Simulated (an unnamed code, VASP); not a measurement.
# Cross-check of TaC between VASP and the unnamed code, part 2 of 2

Aim: how closely do two programs agree when they are given the same cell, functional and k mesh? The cell is taken from a series of runs on this material, whose earlier steps may have relaxed, scaled, displaced or heated it; both programs get it as it stands.

VASP 6.6.1 and the unnamed code.

So far: Starting point; VASP: zone-centre phonons, LDA.

## Step 3: unnamed code: zone-centre phonons, LDA

Level of this step: the unnamed code beside VASP: Kohn-Sham DFT, plane waves, LDA (unnamed code).

The unnamed code runs on its PAW soft_1 files.

The same cell, functional (in two slightly different forms), mesh and smearing now go to the unnamed code, which takes its cutoff from its data sets.

File input.yaml:

```yaml
crystal:
  lattice:
    - [-0.0155106774, 2.2003262151, 2.2085480073]
    - [2.2003262151, -0.0155106774, 2.2085480073]
    - [2.1848155377, 2.1848155377, 0.0]
  atoms:
    - { symbol: C, position: [0.5, 0.5, 0.5] }
    - { symbol: Ta, position: [0.0, 0.0, 0.0] }
kpoints:
  mp_grid: { grid: [16, 16, 16] }
hamiltonian:
  xc: lda
  pseudopotentials: { kind: paw, paw: { folder: soft_1 }, xc_functional: pbe }
scf:
  occupations: { method: methfessel_paxton, width: 0.2 }
output:
  eigenvalues: true
phonons:
  method: dfpt
```

On the command line:

```sh
dft run input.yaml --threads 4 --pin off --max-ram 10240MiB --backend cpu --events-out ev --progress --plain --runs-dir out
```

Numbers of over 12 decimals in the logs are rounded to 6 here.

Log:

```text
zone centre: on kpoints.mp_grid the ground state, and the responses unless they are solved on pairs of k-points, stand on 1098 of the mesh's 4096 k-points, reduced under 4 symmetry operations, with k and −k counted as one. Each operation leaves every solved displacement unchanged or reverses it
Engine: dft, aarch64-unknown-linux-gnu
Pseudopotentials: kind: paw
Pseudopotential: C, paw, valence charge 4, recommended cutoff 420 eV (normal), soft_1/C.paw
Pseudopotential: Ta, paw, valence charge 13, recommended cutoff 420 eV (normal), soft_1/Ta.paw
Functional definition: SPW92
  exchange = slater_x
  correlation = pw_c
Crystal: 2 atoms, lattice volume = 21.384 Å³
Basis set: ecut = 420 eV, 411 PW (Γ), exchange–correlation on 48×48×48 points (8 copies of the dense FFT grid, shifted against one another)
Bands: 13, of which v1, the nominal top of the filled ones, is band 9 counted from 1 (8 counted from 0)
Symmetry: 8 space group operations
k-points: 1098 of 4096 (irreducible under 4 space group operations)
Non-local potential: C, projectors of the file, l = 0: 2, l = 1: 2, l = 2: 1
Non-local potential: Ta, projectors of the file, l = 0: 3, l = 1: 2, l = 2: 2, l = 3: 1
PAW form: soft (Blöchl's): semilocal exchange-correlation on the pseudo side does not see the compensation charge
PAW frozen core: C, regenerated for the run's functional, and the local potential with it (the file was generated under x = pbe(κ = 0.804, μ = 0.219515), c = pbe(β = 0.066725))
PAW frozen core: Ta, regenerated for the run's functional, and the local potential with it (the file was generated under x = pbe(κ = 0.804, μ = 0.219515), c = pbe(β = 0.066725))
PAW one-centre angular grid: C, 110 points (default); XC on 64 Gauss nodes
PAW one-centre angular grid: Ta, 590 points (default); XC on 64 Gauss nodes
Initial density: superposition of atomic densities (chi_scale 0.1, normalization cell, long waves kept (reshape's long-wave potential 0.00 eV rms))
Initial wavefunctions: pseudopotential atomic-orbital guess
Functional: x = slater, c = lda
SCF iter   1: F=—  HF=-9928.648789 eV  |F-HF|=—  |Δ(HF+E_count)|=         —  Δρ=1.10e-1  dr2=3.55e0  ethr=3.10e-3  ⟨swp⟩=5.0  Hψ=154504  notcnv=0
automatic band count: the SCF goes on with 17 bands, as 13 were too few: they end inside the smearing window of the response
preconditioner: auto → none  [metal: Δε(μ)=0.002 eV  Ē_g=15.569 eV  σ=0.200 eV  W_gap=0.01  n_scr=8 (ndim 8)  ℏωp=24.1 eV  f_vac=0.000  D(μ)=0.66/eV (n_scr^D=0)  sad-step TF]
SCF iter   2: F=—  HF=-9928.246917 eV  |F-HF|=—  |Δ(HF+E_count)|=   4.02e-1  S|Δr|=    0.00e0  Δρ=8.13e-2  dr2=1.96e0  ethr=3.10e-3  ⟨swp⟩=1.7  Hψ=28819  notcnv=0  defer=979
SCF iter   3: F=—  HF=-9927.753551 eV  |F-HF|=—  |Δ(HF+E_count)|=   4.93e-1  S|Δr|=    0.00e0  Δρ=1.79e-2  dr2=9.10e-2  ethr=3.10e-3  ⟨swp⟩=2.1  Hψ=26158  notcnv=0  defer=979
SCF iter   4: F=—  HF=-9927.729849 eV  |F-HF|=—  |Δ(HF+E_count)|=   2.37e-2  S|Δr|=    0.00e0  Δρ=8.58e-4  dr2=7.61e-5  ethr=5.35e-4  ⟨swp⟩=1.1  Hψ=27142  notcnv=0  defer=2871
SCF iter   5: F=—  HF=-9927.729914 eV  |F-HF|=—  |Δ(HF+E_count)|=   6.57e-5  S|Δr|=    0.00e0  Δρ=1.09e-4  dr2=1.13e-6  ethr=4.48e-7  ⟨swp⟩=2.1  Hψ=21067  notcnv=0  defer=2881
SCF iter   6: F=—  HF=-9927.729914 eV  |F-HF|=—  |Δ(HF+E_count)|=   1.28e-7  S|Δr|=    0.00e0  Δρ=1.48e-5  dr2=3.32e-8  ethr=6.66e-9  ⟨swp⟩=2.1  Hψ=21889  notcnv=0  defer=2971
SCF iter   7: F=—  HF=-9927.729914 eV  |F-HF|=—  |Δ(HF+E_count)|=   4.53e-9  S|Δr|=    0.00e0  Δρ=2.34e-6  dr2=8.09e-10  ethr=1.95e-10  ⟨swp⟩=2.1  Hψ=21593  notcnv=0  defer=2971
SCF iter   8: F=-9927.729914 eV  HF=-9927.729914 eV  |F-HF|=0.00e0  |Δ(HF+E_count)|=  9.46e-11  S|Δr|=    0.00e0  Δρ=2.90e-7  dr2=8.05e-12  ethr=1.00e-12  ⟨swp⟩=9.6  Hψ=99639  notcnv=0
SCF 1 converged in 8 iterations: F = -9927.729914 eV  dr2 = 8.05e-12
  greatest PAW one-centre occupation: 0.999 electrons in one spin orbital (limit 2), on the Ta atom at site 1 (counted from 0), in its partial waves of l = 0
DFPT response loops at Γ: preconditioner auto → Kerker (q_TF=auto, 2.626 Å⁻¹) (partly filled bands, converged f_vac=0.000); β = 1.00, the filter's whole step (`scf.mixing.beta` (0.50) is not read by the response loops under this deck's `scf.mixing.preconditioner`; to damp them name `kerker` or `kerker_dos`, under which they read `scf.mixing.beta`, and type it under 1.00, their step now; both keys bind the ground state too); Broyden in place of MSR1
SCF converged after 8 iterations
Stability not checked: this state was not tested for a lower state beside it, because cold or Methfessel-Paxton smearing, or corrected tetrahedra, fill the levels in a way that the test cannot read (fill_not_monotonic; see scf.lower_state_search)
Free energy (F): -9927.729914 eV
Harris-Foulkes:  -9927.729914 eV  (|F-HF|=0.00e0)
Internal energy: -9927.732589 eV  (E = F + TS)
E sigma→0 (E₀):  -9927.730583 eV
Entropy (-TS):   0.002675 eV (1.337 meV/atom)
Fermi energy:    20.242802 eV
Step filling:    the computed levels leave a gap of 0.0041 eV = 0.0 smearing widths at the electron count; against every level under it full and every level over it empty, smearing changes F+E_penalty+E_count by +0.852 meV and its σ→0 estimate by +0.184 meV
--- Per-component energies (eV) ---
  E_band       = -59.217919
  E_kinetic    = 483.198483
  E_local      = -531.882850  (includes V_loc(G=0)·N_el)
  E_nonlocal   = 18.838944
  E_hartree    = 190.747880
  E_xc         = -367.395962
  E_vxc        = -294.637742  (∫ρ·V_xc dr)
  E_paw        = -8150.352258  (= ΣΔE_a)
  E_vpaw       = -116.230647  (= ΣTr[D̂ρ^β])
  E_aug_tail   = 0.000121  (compensation charges beyond the density's cutoff)
  E_ewald      = -1571.208778
  E_core_change = 0.321830  (= ΣΔE_core)
  E_smearing   = 0.002675  (= −TS)
  E_closure    = 0.000000  (closes the sum)
  Σ components = -9927.729914   (vs F -9927.729914, Δ=0.00e0)
--- Band table (eV; the first three rows and the last of 1098) ---
  k-point 0: bands = [... 5 lower, 18.7648, 18.8235, 18.9849, 19.7520, 19.7813, 19.8614, 20.9329, 20.9862, ... 4 higher]
  k-point 1: bands = [... 5 lower, 18.3305, 18.5488, 18.6519, 19.3318, 19.3836, 20.1940, 21.8165, 21.8514, ... 4 higher]
  k-point 2: bands = [... 5 lower, 17.2987, 17.6813, 17.7617, 19.4721, 19.5538, 20.6110, 23.2112, 23.2542, ... 4 higher]
  k-point 1097: bands = [... 5 lower, 15.5397, 15.7165, 18.4981, 18.6605, 23.0129, 24.5487, 24.5518, 27.4734, ... 4 higher]
--- Phonons (Γ-DFPT): 4 representative perturbations + reference, on 1098 of 4096 k-points (Σ response iterations 12) ---
  k mesh reduced under 4 symmetry operations, with k and −k counted as one. Each operation leaves every solved displacement unchanged or reverses it
  ASR residual: 8.980e-5 → 0.000e0 eV/Å²; symmetrization residual: 7.647e-7 eV/Å²
  ASR residual per site (eV/Å²): 5.89e-5 8.98e-5
  Γ frequencies (cm⁻¹): 0.00 0.00 0.00 570.13 583.01 586.26
  non-analytic LO–TO correction: not included (Born effective charges unavailable; polar crystals: no LO–TO splitting at Γ)
```

The job ended after 36 s (4 threads of Arm Neoverse V1, shared host; peak memory 1.2 GiB).

## Step 4: Comparison

Known differences besides the potentials themselves: the two LDA forms differ slightly; the data sets hold 17 valence electrons in the unnamed code (on its PAW soft_1 files) and 15 in VASP; the cutoff is 420 eV in the unnamed code and 600 eV in VASP; VASP's log shows a relativistic correction to its local exchange, the unnamed code's none. Total energies have different zeros and are not compared.

The two programs side by side:

| quantity | unnamed code | VASP | difference |
| --- | --- | --- | --- |
| optical mode 1 (cm⁻¹) | 570.1 | 572.3 | -0.38 % |
| optical mode 2 (cm⁻¹) | 583.0 | 585.2 | -0.38 % |
| optical mode 3 (cm⁻¹) | 586.3 | 588.3 | -0.35 % |

Modes are paired by rising frequency, not by their patterns, so a pair may set unlike modes beside each other; they are those without the splitting of longitudinal modes.

## Step 5: Outcome

| Item | Value |
| --- | --- |
| r.m.s. difference of the optical zone-centre modes, each program's sorted by frequency (zone-centre phonons, LDA) | 2.2 cm⁻¹ |

What this shows: The r.m.s. difference of the optical zone-centre modes, each program's sorted by frequency is 2.2 cm⁻¹ (zone-centre phonons, LDA). The data sets hold unlike numbers of valence electrons (17 in the unnamed code and 15 in VASP), so part of the differences may come from the potentials. Such differences can come from data sets, numerical settings and the points named under the comparisons, not from the functional's error against experiment.

[Lines on the potential files, build, host, timing and source positions are cut from VASP's logs without a mark.]

[Logs are printed without paths, hosts, clocks, repeated set-up lines and the standing remarks that a program may print on its own settings, such as how far it seeks lower states.]

[Hosts, paths, dates, database ids (printed as entryN), source tags and the programs' standing remarks are cut or masked in the printed files.]

[VASP runs that did not converge can be left out without a line of their own.]
